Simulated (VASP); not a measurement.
# Tl4C in VASP: further runs

Runs on Tl4C. Level: PBEsol. Tasks: single point.

Everything below comes from runs of VASP 6.6.1. Logs are shortened: lines on timing, memory, paths and dates and some standing lists are left out, and cuts for length are marked.

## Step 1: The cell of the first run

The cell holds a slab with vacuum, 5 atoms: a = 3.502 Å, b = 3.502 Å, c = 27.091 Å, α = 90.00°, β = 90.00°, γ = 120.00°.

## Step 2: Single point, PBEsol

INCAR reads:

```
SYSTEM = Tl4C
PREC = Accurate
ENCUT = 520
EDIFF = 1E-6
ISMEAR = 0
SIGMA = 0.1
LREAL = .FALSE.
LASPH = .TRUE.
NELM = 80
ALGO = Normal
ISIF = 2
LWAVE = .FALSE.
LCHARG = .FALSE.
LDIPOL = .TRUE.
IDIPOL = 3
DIPOL = 0.5 0.5 0.499
GGA = PS
NBANDS = 36
```

KPOINTS reads:

```
Automatic mesh
0
G
  9 9 1
  0 0 0
```

POSCAR reads:

```
Tl4C
1.0
    3.5018736786      0.0000000000      0.0000000000
   -1.7509368393      3.0327115666      0.0000000000
    0.0000000000      0.0000000000     27.0910024653
Tl C
4 1
Direct
    0.6666666667      0.3333333333      0.3137573078
    0.3333333333      0.6666666666      0.4133106863
    0.6666666667      0.3333333333      0.5090112278
    0.3333333333      0.6666666666      0.6073192158
    0.3333333333      1.1666666666      0.6510778892
```

Potentials or basis: VASP PAW PBE potentials, release 64 (Tl_d, C).

Command:

```
$ cat potpaw_PBE.64/Tl_d/POTCAR potpaw_PBE.64/C/POTCAR > POTCAR
$ mpirun -np 1 vasp_std > vasp.out
```

OUTCAR:

```text
SYSTEM = Tl4C
   PREC = Accurate
   ENCUT = 520
   EDIFF = 1E-6
   ISMEAR = 0
   LREAL = .FALSE.
   LASPH = .TRUE.
   NELM = 80
   ISIF = 2
   GGA = PS

 ion  position               nearest neighbor table
   1  0.667  0.333  0.314-   2 3.37   2 3.37   2 3.37
   2  0.333  0.667  0.413-   3 3.29   3 3.29   3 3.29   1 3.37   1 3.37   1 3.37
   3  0.667  0.333  0.509-   2 3.29   2 3.29   2 3.29   4 3.34   4 3.34   4 3.34
   4  0.333  0.667  0.607-   5 2.11   5 2.11   3 3.34   3 3.34   3 3.34
   5  0.333  0.167  0.651-   4 2.11   4 2.11

  LATTYP: Found a hexagonal cell.
 ALAT       =     3.5018736786
 C/A-ratio  =     7.7361449760

  Lattice vectors:

 A1 = (   3.5018736786,   0.0000000000,   0.0000000000)
 A2 = (  -1.7509368393,   3.0327115666,   0.0000000000)
 A3 = (   0.0000000000,   0.0000000000,  27.0910024653)

Analysis of symmetry for initial positions (statically):
=====================================================================
 Subroutine PRICEL returns:
 Original cell was already a primitive cell.

 Routine SETGRP: Setting up the symmetry group for a
 hexagonal supercell.

 Subroutine GETGRP returns: Found  2 space group operations
 (whereof  2 operations were pure point group operations)
 out of a pool of 24 trial point group operations.

The static configuration has the point symmetry C_1h.

Analysis of symmetry for dynamics (positions and initial velocities):
=====================================================================
 Subroutine PRICEL returns:
 Original cell was already a primitive cell.

 Routine SETGRP: Setting up the symmetry group for a
 hexagonal supercell.

 Subroutine GETGRP returns: Found  2 space group operations
 (whereof  2 operations were pure point group operations)
 out of a pool of 24 trial point group operations.

The dynamic configuration has the point symmetry C_1h.

 Subroutine INISYM returns: Found  2 space group operations
 (whereof  2 operations are pure point group operations),
 and found     1 'primitive' translations

----------------------------------------------------------------------------------------

                                     Primitive cell

  volume of cell :     287.7111

  direct lattice vectors                    reciprocal lattice vectors
[... 98 lines left out ...]
   ISIF   =      2    stress and relaxation
   ISYM   =      2    0-nonsym 1-usesym 2-fastsym
   POTIM  = 0.5000    time-step for ionic-motion
   TEBEG  =    0.0;   TEEND  =   0.0 temperature during run
   PSTRESS=    0.0 pullay stress
   NELECT =      56.0000    total number of electrons
   NUPDOWN=      -1.0000    fix difference up-down
   EMIN   =  10.00;   EMAX   =-10.00  energy-range for DOS
   EFERMI =   0.00;   METHOD = LEGACY
   ISMEAR =     0;   SIGMA  =   0.10  broadening in eV -4-tet -1-fermi 0-gaus
   EFERMI_NEDOS =   21; number of points for ismear=-14 and -15
   IALGO  =     38    algorithm
   IMIX   =      4    mixing-type and parameters
     AMIX     =   0.40;   BMIX     =  1.00
     AMIX_MAG =   1.60;   BMIX_MAG =  1.00
  volume/ion in A,a.u.               =      57.54       388.31
  Fermi-wavevector in a.u.,A,eV,Ry     =   0.948750  1.792878 12.246975  0.900127
  Thomas-Fermi vector in A             =   2.076968
   LORBIT       =      0    0 simple, 1 ext, 2 COOP (PROOUT), +10 PAW based schemes
   GGA     = PS    functional components
   LHFCALC =     F    Hartree Fock is set to
   AEXX    =    0.0000 exact exchange contribution
   IVDW    =     0    specifies the selected vdW correction
   LEPSILON=     F    determine dielectric tensor
   LRPA    =     F    only Hartree local field effects (RPA)
 non-spin polarized calculation
 Gauss-broadening in eV      SIGMA  =   0.10
  energy-cutoff  :      520.00
  volume of cell :      287.71
 maximum number of plane-waves:      7817
 NGX is ok and might be reduce to    28
   NGX = 13   NGY = 13   NGZ =101

 dipolmoment           0.000000      0.000000     -0.000212 electrons x Angstroem

 number of electron      55.9999994 magnetization

 dipolmoment           0.000000      0.000000      0.154703 electrons x Angstroem

 Free energy of the ion-electron system (eV)
  ---------------------------------------------------
  ext. energy  EPLUGINS =         0.00000000
  ---------------------------------------------------
  free energy    TOTEN  =       -14.05773953 eV

  energy without entropy =      -14.03899961  energy(sigma->0) =      -14.04836957

 E-fermi :  -0.3032     XC(G=0):  -4.9354

 val. band max:       -0.3408896172   @ k =   0.4444   0.1111   0.0000
 cond. band min:      -0.2848382396   @ k =   0.3333   0.2222   0.0000
 fundamental gap:      0.0560513776
 Fermi energy:        -0.3031580073

 k-point     1 :       0.0000    0.0000    0.0000
  band No.  band energies     occupation
      1     -13.2357      2.00000
      2     -12.1307      2.00000
      3     -12.0089      2.00000
      4     -11.9789      2.00000
      5     -11.9434      2.00000
      6     -11.9414      2.00000
[... 925 lines left out ...]
     35       3.1023      0.00000
     36       3.8936      0.00000

 [... further k-points ...]

------------------------ aborting loop because EDIFF is reached ----------------------------------------

 vacuum level on the upper side and lower side of the slab       (xc-potential included)         1.286        -1.300

  FORCE on cell =-STRESS in cart. coord.  units (eV):
  Direction    XX          YY          ZZ          XY          YZ          ZX
  --------------------------------------------------------------------------------------
  -------------------------------------------------------------------------------------
  Total        0.3814741      3.2199293      0.9522969     -2.4581743      0.0964346      0.1670295
  in kB        2.1243154     17.9308246      5.3030570    -13.6888385      0.5370156      0.9301374
  external PRESSURE =       8.4527323 kB  Pullay stress =       0.0000000 kB

 VOLUME and BASIS-vectors are now :
 -----------------------------------------------------------------------------
  energy-cutoff  :      520.00
  volume of cell :      287.71
      direct lattice vectors                 reciprocal lattice vectors
     3.501873679  0.000000000  0.000000000     0.285561414  0.164868959  0.000000000
    -1.750936839  3.032711567  0.000000000     0.000000000  0.329737919  0.000000000
     0.000000000  0.000000000 27.091002465     0.000000000  0.000000000  0.036912624

 POSITION                                       TOTAL-FORCE (eV/Angst)
 -----------------------------------------------------------------------------------
      1.75094      1.01090      8.50000        -0.000800     -0.000462     -0.049353
     -0.00000      2.02181     11.19700        -0.002235     -0.001290     -0.195469
      1.75094      1.01090     13.78962        -0.049921     -0.028822      0.147949
     -0.00000      2.02181     16.45289         0.039161      0.022610      0.108388
      0.87547      0.50545     17.63835         0.013795      0.007964     -0.011516
 -----------------------------------------------------------------------------------
    total drift:                               -0.000025     -0.000014     -0.000761

  FREE ENERGIE OF THE ION-ELECTRON SYSTEM (eV)
  ---------------------------------------------------
  free  energy   TOTEN  =       -14.0577395252 eV

  energy  without entropy=      -14.0389996080  energy(sigma->0) =      -14.04836957

 vacuum level on the upper side and lower side of the slab         6.043         3.408
```

stdout:

```text
POSCAR found type information on POSCAR TlC
 POSCAR found :  2 types and       5 ions
 scaLAPACK will be used
 -----------------------------------------------------------------------------
|                                                                             |
|                                                                             |
|     You enforced a specific xc type in the INCAR file but a different       |
|     I HOPE YOU KNOW WHAT YOU ARE DOING!                                     |
|                                                                             |
 -----------------------------------------------------------------------------

 LDA part: xc-table for (Slater+PW92), standard interpolation
 POSCAR, INCAR and KPOINTS ok, starting setup
 FFT: planning ... GRIDC
 FFT: planning ... GRID_SOFT
 FFT: planning ... GRID
 WAVECAR not read
 entering main loop
```

It took 15 min on 1 thread of Oxide Virtual Turin-like, shared host; peak memory 0.5 GiB.

Results:

```
Free energy            : -14.0577 eV
Largest force          : 0.195 eV/Å
Band gap on the k mesh : zero (bands 28 and 29 overlap by 1.65 eV)
```

Forces in eV/Å, atoms in the order of the input:
```
Tl  -0.001  0.000 -0.049
Tl  -0.002 -0.001 -0.195
Tl  -0.050 -0.029  0.148
Tl   0.039  0.023  0.108
C    0.014  0.008 -0.012
```

Levels at points of the mesh, in eV from the Fermi level:
```csv
k point,band 26,band 27,band 28,band 29,band 30,band 31
"(0.00, 0.00, 0.00)",-1.18,0.53,0.89,1.01,2.86,3.89
```

Caveat: the PAW data sets were made with another functional, which shifts forces and pressure a little; spin-orbit coupling is left out, which moves the levels of the heavy elements.

## Step 3: Single point, PBEsol

INCAR reads:

```
  PREC = Accurate
  ENCUT = 520
  EDIFF = 1E-7
  ISMEAR = 0
  SIGMA = 0.1
  LREAL = False
  LASPH = True
  NELM = 80
  ALGO = Normal
  ISIF = 2
  LWAVE = False
  LCHARG = True
  LDIPOL = True
  IDIPOL = 3
  DIPOL = 0.5 0.5 0.501
  GGA = PS
  LELF = True
  LVHAR = True
  LVACPOTAV = True
  NBANDS = 36
```

KPOINTS reads:

```
regular mesh
0
Gamma
  9 9 1
```

POSCAR reads:

```
Tl4C
1.0
    3.5018736786      0.0000000000      0.0000000000
   -1.7509368393      3.0327115666      0.0000000000
    0.0000000000      0.0000000000     27.0910024653
Tl C
4 1
Direct
    0.6666666666      0.3333333333      0.3137573078
    0.3333333333      0.6666666667      0.4133106863
    0.6666666666      0.3333333333      0.5090112278
    0.3333333333      0.6666666667      0.6073192158
    0.5833333334      1.1666666667      0.6593742409
```

Potentials or basis: VASP PAW PBE potentials, release 64 (Tl_d, C).

Command:

```
$ cat potpaw_PBE.64/Tl_d/POTCAR potpaw_PBE.64/C/POTCAR > POTCAR
$ mpirun -np 1 vasp_std > vasp.out
```

Wall time 14 min (1 thread of Oxide Virtual Turin-like, shared host); peak memory 0.5 GiB.

The run converged. Its results:

- Free energy: -13.7743 eV
- Largest force: 1.885 eV/Å
- Band gap on the k mesh: zero (bands 28 and 29 overlap by 1.68 eV)

Forces in eV/Å, atoms in the order of the input:
```
Tl   0.000  0.016 -0.090
Tl   0.000 -0.004 -0.183
Tl   0.000 -0.004  0.261
Tl   0.000 -1.885  0.019
C    0.000  1.877 -0.006
```

Levels at points of the mesh, in eV from the Fermi level:
```csv
k point,band 25,band 26,band 27,band 28,band 29,band 30,band 31,band 32
"(0.00, 0.00, 0.00)",-4.36,-1.39,0.54,0.93,1.26,2.50,3.74,4.86
```

Caveat: the PAW data sets were made with another functional, which shifts forces and pressure a little; spin-orbit coupling is left out, which moves the levels of the heavy elements.

## Step 4: Single point, PBEsol

INCAR reads:

```
PREC = Accurate ; ENCUT = 520
EDIFF = 1E-7 ; ISMEAR = 0
SIGMA = 0.1 ; LREAL = F
LASPH = T ; NELM = 80
ALGO = Normal ; ISIF = 2
LWAVE = F ; LCHARG = F
LDIPOL = T ; IDIPOL = 3
DIPOL = 0.5 0.5 0.500 ; GGA = PS
NBANDS = 36
```

KPOINTS is that of step 3.

POSCAR reads:

```
Tl4C
1.0
    3.5018736786      0.0000000000      0.0000000000
   -1.7509368393      3.0327115666      0.0000000000
    0.0000000000      0.0000000000     27.0910024653
Tl C
4 1
Direct
    0.6666666667      0.3333333333      0.3137573078
    0.3333333333      0.6666666666      0.4133106863
    0.6666666667      0.3333333333      0.5090112278
    0.3333333333      0.6666666666      0.6073192158
    0.8333333333      0.9166666666      0.6588777268
```

Potentials or basis: VASP PAW PBE potentials, release 64 (Tl_d, C).

Command:

```
$ cat potpaw_PBE.64/Tl_d/POTCAR potpaw_PBE.64/C/POTCAR > POTCAR
$ mpirun -np 1 vasp_std > vasp.out
```

OUTCAR:

```text
PREC = Accurate
   ENCUT = 520
   EDIFF = 1E-7
   ISMEAR = 0
   LREAL = F
   LASPH = T
   NELM = 80
   ISIF = 2
   GGA = PS

 ion  position               nearest neighbor table
   1  0.667  0.333  0.314-   2 3.37   2 3.37   2 3.37
   2  0.333  0.667  0.413-   3 3.29   3 3.29   3 3.29   1 3.37   1 3.37   1 3.37
   3  0.667  0.333  0.509-   2 3.29   2 3.29   2 3.29   4 3.34   4 3.34   4 3.34
   4  0.333  0.667  0.607-   5 2.06   5 2.70   5 2.70   3 3.34   3 3.34   3 3.34
   5  0.833  0.917  0.659-   4 2.06   4 2.70   4 2.70

  LATTYP: Found a hexagonal cell.
 ALAT       =     3.5018736786
[... 1144 lines left out ...]
  -------------------------------------------------------------------------------------
  Total        0.3030964     -0.7500345      0.6756238      0.9120381      1.1466366      1.9860312
  in kB        1.6878536     -4.1767180      3.7623469      5.0788680      6.3852767     11.0596145
  external PRESSURE =       0.4244941 kB  Pullay stress =       0.0000000 kB

 VOLUME and BASIS-vectors are now :
 -----------------------------------------------------------------------------
  energy-cutoff  :      520.00
  volume of cell :      287.71
      direct lattice vectors                 reciprocal lattice vectors
     3.501873679  0.000000000  0.000000000     0.285561414  0.164868959  0.000000000
    -1.750936839  3.032711567  0.000000000     0.000000000  0.329737919  0.000000000
     0.000000000  0.000000000 27.091002465     0.000000000  0.000000000  0.036912624

 POSITION                                       TOTAL-FORCE (eV/Angst)
 -----------------------------------------------------------------------------------
      1.75094      1.01090      8.50000         0.005396      0.003115     -0.023736
     -0.00000      2.02181     11.19700         0.025510      0.014728     -0.188191
      1.75094      1.01090     13.78962         0.047647      0.027509      0.162041
     -0.00000      2.02181     16.45289        -1.717636     -0.991678      0.057274
      1.31320      2.77999     17.84966         1.639083      0.946325     -0.007389
 -----------------------------------------------------------------------------------
    total drift:                               -0.000001     -0.000000     -0.000805

  FREE ENERGIE OF THE ION-ELECTRON SYSTEM (eV)
  ---------------------------------------------------
  free  energy   TOTEN  =       -13.7471595512 eV

  energy  without entropy=      -13.7241687063  energy(sigma->0) =      -13.73566413

 vacuum level on the upper side and lower side of the slab         6.093         3.329
```

OSZICAR:

```text
N       E                     dE             d eps       ncg     rms          rms(c)
DAV:   1     0.315976576368E+03    0.31598E+03   -0.27101E+04  1928   0.130E+03
DAV:   2     0.289206842690E-01   -0.31595E+03   -0.30995E+03  2052   0.285E+02
DAV:   3    -0.150651307116E+02   -0.15094E+02   -0.14528E+02  2156   0.483E+01
[... 25 lines left out ...]
DAV:  29    -0.137471588742E+02   -0.16842E-05   -0.15515E-07  1284   0.211E-03    0.202E-04
DAV:  30    -0.137471592199E+02   -0.34572E-06   -0.94750E-09  1248   0.580E-04    0.757E-05
DAV:  31    -0.137471594258E+02   -0.20595E-06   -0.87524E-09  1224   0.424E-04    0.146E-04
DAV:  32    -0.137471595298E+02   -0.10393E-06   -0.51220E-09  1172   0.244E-04    0.778E-05
DAV:  33    -0.137471595512E+02   -0.21449E-07   -0.55645E-10  1156   0.195E-04
   1 F= -.13747160E+02 E0= -.13735664E+02  d E =-.229908E-01
```

Wall time 15 min (1 thread of Oxide Virtual Turin-like, shared host); peak memory 0.49 GiB.

Results:

```
Free energy            : -13.7472 eV
Largest force          : 1.984 eV/Å
Band gap on the k mesh : zero (bands 28 and 29 overlap by 1.72 eV)
```

Forces on the atoms (eV/Å):
```
Tl   0.005  0.003 -0.024
Tl   0.026  0.015 -0.188
Tl   0.048  0.028  0.162
Tl  -1.718 -0.992  0.057
C    1.639  0.946 -0.007
```

Caveat: the PAW data sets were made with another functional, which shifts forces and pressure a little; spin-orbit coupling is left out, which moves the levels of the heavy elements.

## Step 5: Single point, PBEsol

INCAR reads:

```
SYSTEM = Tl4C
PREC     = Accurate       ! precision mode
ENCUT    = 520            ! plane-wave cutoff, eV
EDIFF    = 1E-6           ! SCF threshold, eV
ISMEAR   = 0              ! smearing method
SIGMA    = 0.1            ! smearing width, eV
LREAL    = .False.        ! projectors in reciprocal space
LASPH    = .True.         ! aspherical terms in the spheres
NELM     = 100            ! most SCF steps
ALGO     = Normal         ! electronic algorithm
ISIF     = 2              ! what is computed and relaxed
LWAVE    = .False.        ! write WAVECAR
LCHARG   = .False.        ! write CHGCAR
LDIPOL   = .True.       
IDIPOL   = 3            
DIPOL    = 0.5 0.5 0.501
GGA      = PS             ! functional
NBANDS   = 36             ! bands
```

KPOINTS reads:

```
Automatic mesh
0
Gamma
  9 9 1
  0 0 0
```

Edit POSCAR of step 4 so:

```diff
@@ -12,2 +12,2 @@
     0.3333333333      0.6666666666      0.6073192158
-    0.8333333333      0.9166666666      0.6588777268
+    0.3333333333      1.1666666666      0.6621516766
```

Command:

```
$ cat potpaw_PBE.64/Tl_d/POTCAR potpaw_PBE.64/C/POTCAR > POTCAR
$ mpirun -np 1 vasp_std > vasp.out
```

Run time: 12 min. Hardware: 1 thread of Oxide Virtual Turin-like, shared host; peak memory 0.5 GiB.

Results (log left out):

```yaml
Free_energy: -13.9188 eV
Largest_force: 0.896 eV/Å
Band_gap_on_the_k_mesh: zero (bands 28 and 29 overlap by 1.56 eV)
```

Forces in eV/Å, atoms in the order of the input:
```
Tl   0.002  0.001 -0.036
Tl  -0.032 -0.018 -0.188
Tl  -0.012 -0.007  0.186
Tl   0.019  0.011  0.896
C    0.022  0.013 -0.858
```

Levels at points of the mesh, in eV from the Fermi level:
```csv
k point,band 24,band 25,band 26,band 27,band 28,band 29,band 30,band 31,band 32,band 33
"(0.00, 0.00, 0.00)",-6.74,-4.52,-1.46,0.50,0.71,1.11,2.51,3.73,4.88,5.86
```

Caveat: the PAW data sets were made with another functional, which shifts forces and pressure a little; spin-orbit coupling is left out, which moves the levels of the heavy elements.

## Step 6: Single point, PBEsol

INCAR reads:

```
ALGO = Normal
DIPOL = 0.5 0.5 0.508
EDIFF = 1E-6
ENCUT = 520
GGA = PS
IDIPOL = 3
ISIF = 2
ISMEAR = 0
LASPH = T
LCHARG = F
LDIPOL = T
LREAL = F
LWAVE = F
NBANDS = 36
NELM = 60
PREC = Accurate
SIGMA = 0.1
```

KPOINTS reads:

```
k-points
0
Gamma
  9 9 1
```

Edit POSCAR of step 5 so:

```diff
@@ -12,2 +12,2 @@
     0.3333333333      0.6666666666      0.6073192158
-    0.3333333333      1.1666666666      0.6621516766
+    0.3333333333      1.1666666666      0.6953730386
```

Potentials or basis: VASP PAW PBE potentials, release 64 (Tl_d, C).

Command:

```
$ cat potpaw_PBE.64/Tl_d/POTCAR potpaw_PBE.64/C/POTCAR > POTCAR
$ mpirun -np 1 vasp_std > vasp.out
```

Wall time 12 min (1 thread of Oxide Virtual Turin-like, shared host); peak memory 0.49 GiB.

The run converged. Its results:

```yaml
Free_energy: -12.7072 eV
Largest_force: 1.481 eV/Å
Band_gap_on_the_k_mesh: zero (bands 28 and 29 overlap by 1.99 eV)
```

Forces in eV/Å, atoms in the order of the input:
```
Tl  -0.003 -0.002 -0.033
Tl  -0.035 -0.020 -0.105
Tl   0.045  0.026  0.025
Tl  -0.035 -0.020  1.481
C    0.028  0.016 -1.367
```

Levels at points of the mesh, in eV from the Fermi level:
```
           k point  band 25  band 26  band 27  band 28  band 29  band 30  band 31  band 32
(0.00, 0.00, 0.00)    -5.46    -1.91    -0.19     1.30     1.40     1.74     3.46     4.53
```

Caveat: the PAW data sets were made with another functional, which shifts forces and pressure a little; spin-orbit coupling is left out, which moves the levels of the heavy elements.

## Step 7: The runs side by side

```csv
cell,gap on the mesh (eV),largest force (eV/Å)
"a = 3.502, b = 3.502, c = 27.091 Å, angles 90.0, 90.0, 120.0°, 5 atoms, atomic positions A",none,0.20
"a = 3.502, b = 3.502, c = 27.091 Å, angles 90.0, 90.0, 120.0°, 5 atoms, atomic positions B",none,1.89
"a = 3.502, b = 3.502, c = 27.091 Å, angles 90.0, 90.0, 120.0°, 5 atoms, atomic positions C",none,1.98
"a = 3.502, b = 3.502, c = 27.091 Å, angles 90.0, 90.0, 120.0°, 5 atoms, atomic positions D",none,0.90
"a = 3.502, b = 3.502, c = 27.091 Å, angles 90.0, 90.0, 120.0°, 5 atoms, atomic positions E",none,1.48
```

Alike in all rows: task single point; level PBEsol; potentials or basis VASP PAW PBE potentials, release 64 (Tl_d, C); no spin polarisation; k mesh 9 × 9 × 1; cutoff (eV) 520; smearing gaussian 0.1 eV.

Caveats: the PAW data sets were made with another functional, which shifts forces and pressure a little; spin-orbit coupling is left out, which moves the levels of the heavy elements.

Total energies depend on the potentials used, so only differences within one code and one set of settings carry meaning.
